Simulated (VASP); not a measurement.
Set up this calculation in VASP 6.6.1, as the native input.

```yaml
Task: single point
Functional: PBE
Potentials_or_basis: VASP PAW PBE potentials, release 64 (Ru_sv_GW, K_sv_GW, N_GW)
Cutoff: 450 eV
k_mesh: 5 × 5 × 3
Occupations: gaussian, width 0.02 eV
Spin: no spin polarisation
Further_INCAR_settings: ALGO = Fast; EDIFF = 1e-07; NBANDS = 22
```

The structure of KRuN lies in POSCAR:

```
KRuN
1.0
    2.8411024619     -1.6455321026      0.0000000000
    2.8411024619      1.6455321026      0.0000000000
   -1.8915224924      0.0000000000      5.6028914484
Ru K N
1 1 1
Direct
    0.4229420000      0.4229420000      0.5454880000
    0.9277120000      0.9277120000      0.0591830000
    0.7313450000      0.7313450000      0.4683280000
```

The cell comes from a database or a generator and needn't be the stable form of this composition.

One way to write it, as run:

INCAR

```
ALGO = Fast
EDIFF = 1E-7
ENCUT = 450
GGA = PE
ISIF = 2
ISMEAR = 0
LASPH = True
LCHARG = False
LREAL = False
LWAVE = False
NBANDS = 22
NELM = 60
PREC = Accurate
SIGMA = 0.02
```

KPOINTS

```
k-points
0
Gamma
  5 5 3
```

Potentials or basis: VASP PAW PBE potentials, release 64 (Ru_sv_GW, K_sv_GW, N_GW).

The run is started by

```sh
$ cat potpaw_PBE.64/Ru_sv_GW/POTCAR potpaw_PBE.64/K_sv_GW/POTCAR potpaw_PBE.64/N_GW/POTCAR > POTCAR
$ mpirun -np 1 vasp_std > vasp.out
```

It gave:

- Largest force: 0.059 eV/Å
- Band gap on the k mesh: 0.76 eV, indirect (least direct gap 1.02 eV)

Caveat: the k mesh is coarse (spacing up to 0.45 Å⁻¹), so the values aren't converged; an odd mesh through Γ misses points on the zone boundary, where band edges often lie.

Wall time 30 s on 1 thread of Intel(R) Xeon(R) Platinum 8375C CPU @ 2.90GHz (Ice Lake), on a shared host, peak memory 0.19 GiB.
